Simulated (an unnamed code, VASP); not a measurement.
# Cross-check of SrB6 between VASP and the unnamed code

Aim: how closely do two programs agree when they are given the same cell, functional and k mesh?

Calculated with the unnamed code; plane waves, with VASP 6.6.1 beside it; band structure at HSE06.

The database entry behind the starting cell differs from later determinations by our own check (about 0.2 % short, old inner coordinate), so it need not match the best structure at ambient conditions.

### 1. Starting point

Symmetry: Pm-3m, No. 221, cubic system. Conventional cell: a = 4.190 Å, b = 4.190 Å, c = 4.190 Å, α = 90.00°, β = 90.00°, γ = 90.00°. Nearest to Sr lie 24 B at 3.09 Å. Nearest to B lie 6 B at 1.73 to 2.46 Å and 4 Sr at 3.09 Å. Farther neighbours are not listed.

Structure file:

```cif
data_structure
_symmetry_space_group_name_H-M 'P 1'
_symmetry_Int_Tables_number 1
_cell_length_a 4.1900
_cell_length_b 4.1900
_cell_length_c 4.1900
_cell_angle_alpha 90.000
_cell_angle_beta 90.000
_cell_angle_gamma 90.000
_cell_volume 73.56
loop_
_atom_site_label
_atom_site_type_symbol
_atom_site_fract_x
_atom_site_fract_y
_atom_site_fract_z
_atom_site_occupancy
Sr1 Sr 0.00000 0.00000 0.00000 1
B2 B 0.50000 0.50000 0.20700 1
B3 B 0.50000 0.50000 0.79300 1
B4 B 0.20700 0.50000 0.50000 1
B5 B 0.79300 0.50000 0.50000 1
B6 B 0.50000 0.20700 0.50000 1
B7 B 0.50000 0.79300 0.50000 1
```

### 2. VASP: band structure, HSE06

Levels along a path test the potential and the projectors away from the mesh points.

Lines of VASP's logs that name or quote its potential files are left out.

Input file INCAR:

```
SYSTEM = SrB6
PREC = Accurate
ENCUT = 420
EDIFF = 1E-06
NELM = 100
ISMEAR = 0
SIGMA = 0.02
LREAL = .FALSE.
ALGO = Normal
LHFCALC = .TRUE.
AEXX = 0.25
GGA = PE
HFSCREEN = 0.2
LASPH = .TRUE.
NBANDS = 21
PRECFOCK = Fast
LORBIT = 11
LWAVE = .FALSE.
LCHARG = .FALSE.
KPAR = 2
```

Input file POSCAR:

```
SrB6
1.0
    4.1900000000      0.0000000000      0.0000000000
    0.0000000000      4.1900000000      0.0000000000
    0.0000000000      0.0000000000      4.1900000000
Sr B
1 6
Direct
    0.0000000000      0.0000000000      0.0000000000
    0.5000000000      0.5000000000      0.2070000000
    0.5000000000      0.5000000000      0.7930000000
    0.2070000000      0.5000000000      0.5000000000
    0.7930000000      0.5000000000      0.5000000000
    0.5000000000      0.2070000000      0.5000000000
    0.5000000000      0.7930000000      0.5000000000
```

Input file KPOINTS:

```
Automatic mesh
0
Gamma
3 3 3
0 0 0
```

Input file KPOINTS_OPT:

```
Line mode
6
Line-mode
Reciprocal
  0.00000000   0.00000000   0.00000000 GAMMA
  0.00000000   0.50000000   0.00000000 X

  0.00000000   0.50000000   0.00000000 X
  0.50000000   0.50000000   0.00000000 M

  0.50000000   0.50000000   0.00000000 M
  0.00000000   0.00000000   0.00000000 GAMMA

  0.00000000   0.00000000   0.00000000 GAMMA
  0.50000000   0.50000000   0.50000000 R

  0.50000000   0.50000000   0.50000000 R
  0.00000000   0.50000000   0.00000000 X

  0.50000000   0.50000000   0.00000000 M
  0.50000000   0.50000000   0.50000000 R
```

Potentials, in the order of the species: Sr_sv and B (PBE family, release 64).

On the command line:

```sh
> mpirun -np 8 vasp_std
```

Numbers of over 12 decimals in the logs are rounded to 6 here.

Log:

```text
[banner, memory and clock lines left out]
running    8 mpi-ranks, on    1 nodes
 distrk:  each k-point on    4 cores,    2 groups
 distr:  one band on    1 cores,    4 groups

 POSCAR found type information on POSCAR SrB
 POSCAR found :  2 types and       7 ions
|                                                                             |
|           W    W    AA    RRRRR   N    N  II  N    N   GGGG   !!!           |
|           W    W   A  A   R    R  NN   N  II  NN   N  G    G  !!!           |
|           W    W  A    A  R    R  N N  N  II  N N  N  G       !!!           |
|           W WW W  AAAAAA  RRRRR   N  N N  II  N  N N  G  GGG   !            |
|           WW  WW  A    A  R   R   N   NN  II  N   NN  G    G                |
|           W    W  A    A  R    R  N    N  II  N    N   GGGG   !!!           |
|                                                                             |
|     For optimal performance we recommend to set                             |
|       NCORE = 2 up to number-of-cores-per-socket                            |
|     NCORE specifies how many cores store one orbital (NPAR=cpu/NCORE).      |
|     This setting can greatly improve the performance of VASP for DFT.       |
|     The default, NCORE=1 might be grossly inefficient on modern             |
|     multi-core architectures or massively parallel machines. Do your        |
|     Unfortunately you need to use the default for GW and RPA                |
|     calculations (for HF NCORE is supported but not extensively tested      |
|     yet).                                                                   |
|                                                                             |

 LDA part: xc-table for (Slater+PW92), standard interpolation
|                                                                             |
|           W    W    AA    RRRRR   N    N  II  N    N   GGGG   !!!           |
|           W    W   A  A   R    R  NN   N  II  NN   N  G    G  !!!           |
|           W    W  A    A  R    R  N N  N  II  N N  N  G       !!!           |
|           W WW W  AAAAAA  RRRRR   N  N N  II  N  N N  G  GGG   !            |
|           WW  WW  A    A  R   R   N   NN  II  N   NN  G    G                |
|           W    W  A    A  R    R  N    N  II  N    N   GGGG   !!!           |
|                                                                             |
|     The number of bands has been changed from the values supplied in        |
|     The orbitals not found in the WAVECAR file will be initialized with     |
|     random numbers, which is usually adequate. For correlated               |
|     calculations, however, you should redo the groundstate calculation.     |
|     I found NBANDS = 21. Now, NBANDS = 24.                                  |
|                                                                             |

 found WAVECAR, reading the header
  number of bands has changed, file:    21 present:    24
  trying to continue reading WAVECAR, but it might fail
 POSCAR, INCAR and KPOINTS ok, starting setup
 FFT: planning ... GRIDC
 FFT: planning ... GRID_SOFT
 FFT: planning ... GRID
 reading WAVECAR
 random initialization beyond band           21
 the WAVECAR file was read successfully
 initial charge from wavefunction
 entering main loop
       N       E                     dE             d eps       ncg     rms          rms(c)
DAV:   1    -0.493595179086E+02   -0.49360E+02   -0.59841E-01   192   0.546E+00    0.223E+00
DAV:   2    -0.493678109536E+02   -0.82930E-02   -0.64625E-02   224   0.180E+00    0.159E+00
DAV:   3    -0.493657071738E+02    0.21038E-02   -0.34056E-03   256   0.339E-01    0.869E-01
DAV:   4    -0.493651277312E+02    0.57944E-03   -0.10093E-03   248   0.163E-01    0.431E-01
DAV:   5    -0.493649864555E+02    0.14128E-03   -0.19975E-04   288   0.790E-02    0.220E-01
DAV:   6    -0.493649428112E+02    0.43644E-04   -0.41043E-05   280   0.366E-02    0.121E-01
DAV:   7    -0.493649286310E+02    0.14180E-04   -0.10061E-05   264   0.196E-02    0.691E-02
DAV:   8    -0.493649246034E+02    0.40276E-05   -0.28458E-06   224   0.112E-02    0.401E-02
DAV:   9    -0.493649234093E+02    0.11941E-05   -0.81373E-07   160   0.646E-03    0.238E-02
DAV:  10    -0.493649231261E+02    0.28322E-06   -0.40292E-07   168   0.432E-03
   1 F= -.49364923E+02 E0= -.49364923E+02  d E =-.891260E-21
 Start KPOINTS_OPT (optional k-point list driver)
k-point batch [1-4\36]
       N       E                     dE             ncg
DAV:   1    -0.256483893530E+03   -0.77628E+03      192
DAV:   2    -0.713150365635E+03   -0.45667E+03      248
DAV:   3    -0.749644987547E+03   -0.36495E+02      272
DAV:   4    -0.750400688040E+03   -0.75570E+00      256
DAV:   5    -0.750418828630E+03   -0.18141E-01      264
DAV:   6    -0.750419185343E+03   -0.35671E-03      264
DAV:   7    -0.750419191767E+03   -0.64245E-05      240
DAV:   8    -0.750419191834E+03   -0.66662E-07      168
[...]
k-point batch [33-36\36]
       N       E                     dE             ncg
DAV:   1    -0.287141104752E+03   -0.39623E+04      192
DAV:   2    -0.732011688592E+03   -0.44487E+03      248
DAV:   3    -0.764581935740E+03   -0.32570E+02      320
DAV:   4    -0.765312960632E+03   -0.73102E+00      288
DAV:   5    -0.765324789501E+03   -0.11829E-01      280
DAV:   6    -0.765324938964E+03   -0.14946E-03      280
DAV:   7    -0.765324940568E+03   -0.16038E-05      216
DAV:   8    -0.765324940585E+03   -0.16948E-07      208
```

From OUTCAR (step 2):

```text
ion  position               nearest neighbor table
   1  0.000  0.000  0.000-   2 3.09   3 3.09   4 3.09   5 3.09   6 3.09   7 3.09   4 3.09   5 3.09
                             6 3.09   7 3.09   2 3.09   3 3.09   4 3.09   5 3.09   4 3.09   5 3.09
   2  0.500  0.500  0.207-   3 1.73   4 1.74   5 1.74   6 1.74   7 1.74   1 3.09   1 3.09   1 3.09
                             1 3.09
   3  0.500  0.500  0.793-   2 1.73   4 1.74   5 1.74   6 1.74   7 1.74   1 3.09   1 3.09   1 3.09
                             1 3.09
   4  0.207  0.500  0.500-   5 1.73   3 1.74   2 1.74   6 1.74   7 1.74   1 3.09   1 3.09   1 3.09
                             1 3.09
   5  0.793  0.500  0.500-   4 1.73   3 1.74   2 1.74   6 1.74   7 1.74   1 3.09   1 3.09   1 3.09
                             1 3.09
   6  0.500  0.207  0.500-   7 1.73   3 1.74   4 1.74   5 1.74   2 1.74   1 3.09   1 3.09   1 3.09
                             1 3.09
   7  0.500  0.793  0.500-   6 1.73   3 1.74   4 1.74   5 1.74   2 1.74   1 3.09   1 3.09   1 3.09
                             1 3.09

  LATTYP: Found a simple cubic cell.
 ALAT       =     4.1900000000

 Subroutine GETGRP returns: Found 48 space group operations
 (whereof 48 operations were pure point group operations)

The static configuration has the point symmetry O_h .

 Found      4 irreducible k-points:

   k-points           NKPTS =      4   k-points in BZ     NKDIM =     27   number of bands    NBANDS=     24

   dimension x,y,z NGX =    28 NGY =   28 NGZ =   28
   dimension x,y,z NGXF=    56 NGYF=   56 NGZF=   56

   ENCUT  =  420.0 eV  30.87 Ry    5.56 a.u.   7.00  7.00  7.00*2*pi/ulx,y,z

   NELECT =      28.0000    total number of electrons

 k-points in reciprocal lattice and weights: Automatic mesh
   0.00000000  0.00000000  0.00000000       0.037
   0.33333333  0.00000000  0.00000000       0.222
   0.33333333  0.33333333  0.00000000       0.444
   0.33333333  0.33333333  0.33333333       0.296

  exchange ACFDT corr.  =         0.00000000  see jH, gK, PRB 81, 115126

 average (electrostatic) potential at core
       1 -31.9850       2 -23.6952       3 -23.6952       4 -23.6952       5 -23.6952
       6 -23.6952       7 -23.6952

 E-fermi :   3.9542

 k-point     1 :       0.0000    0.0000    0.0000
  band No.  band energies     occupation
    ...
     10      -1.7391      2.00000
     11      -1.7391      2.00000
     12       3.5528      2.00000
     13       3.5528      2.00000
     14       3.5528      2.00000
     15       7.8322      0.00000
     16       7.8322      0.00000
     17       7.8322      0.00000
     18       9.0869      0.00000
     19       9.0869      0.00000
    ...

 k-point     2 :       0.3333    0.0000    0.0000
  band No.  band energies     occupation
    ...
     10      -1.4235      2.00000
     11       1.2845      2.00000
     12       2.0438      2.00000
     13       2.0438      2.00000
     14       3.8238      2.00000
     15       5.1498      0.00000
     16       8.7159      0.00000
     17       8.7159      0.00000
     18       9.5750      0.00000
     19      10.4339      0.00000
    ...

 k-point     3 :       0.3333    0.3333    0.0000
  band No.  band energies     occupation
    ...
     10       0.0351      2.00000
     11       1.3642      2.00000
     12       1.5244      2.00000
     13       1.6633      2.00000
     14       2.0791      2.00000
     15       7.3144      0.00000
     16       7.5757      0.00000
     17      10.3744      0.00000
     18      10.8919      0.00000
     19      11.5693      0.00000
    ...

  energy-cutoff  :      420.00
  volume of cell :       73.56
      direct lattice vectors                 reciprocal lattice vectors
     4.190000000  0.000000000  0.000000000     0.238663484  0.000000000  0.000000000
     0.000000000  4.190000000  0.000000000     0.000000000  0.238663484  0.000000000
     0.000000000  0.000000000  4.190000000     0.000000000  0.000000000  0.238663484

 POSITION                                       TOTAL-FORCE (eV/Angst)
 -----------------------------------------------------------------------------------
      0.00000      0.00000      0.00000        -0.000000     -0.000000      0.000000
      2.09500      2.09500      0.86733        -0.000000     -0.000000     -0.538107
      2.09500      2.09500      3.32267         0.000000     -0.000000      0.538107
      0.86733      2.09500      2.09500        -0.538107     -0.000000      0.000000
      3.32267      2.09500      2.09500         0.538107     -0.000000      0.000000
      2.09500      0.86733      2.09500         0.000000     -0.538107      0.000000
      2.09500      3.32267      2.09500        -0.000000      0.538107      0.000000
 -----------------------------------------------------------------------------------
    total drift:                               -0.000003     -0.000006      0.000002

  FREE ENERGIE OF THE ION-ELECTRON SYSTEM (eV)
  ---------------------------------------------------
  free  energy   TOTEN  =       -49.3649231261 eV

  energy  without entropy=      -49.3649231261  energy(sigma->0) =      -49.36492313

 total charge
# of ion       s       p       d       tot
------------------------------------------
    1        1.996   5.827   0.189   8.013
    2        0.700   1.363   0.000   2.063
    3        0.700   1.363   0.000   2.063
    4        0.700   1.363   0.000   2.063
    5        0.700   1.363   0.000   2.063
    6        0.700   1.363   0.000   2.063
    7        0.700   1.363   0.000   2.063
--------------------------------------------------
tot          6.195  14.008   0.189  20.392

[... 1 further part left out ...]
```

The k-mesh is coarse for exact exchange; levels may shift by about 0.1 eV on a finer one. The PAW data sets were made with PBE, which is usual practice but a small mismatch for other functionals.

[end of part 1 of 2]

[Lines on the potential files, build, host, timing and source positions are cut from VASP's logs without a mark.]

[Logs are printed without paths, hosts, clocks, repeated set-up lines and the standing remarks that a program may print on its own settings, such as how far it seeks lower states.]

[Hosts, paths, dates, database ids (printed as entryN), source tags and the programs' standing remarks are cut or masked in the printed files.]
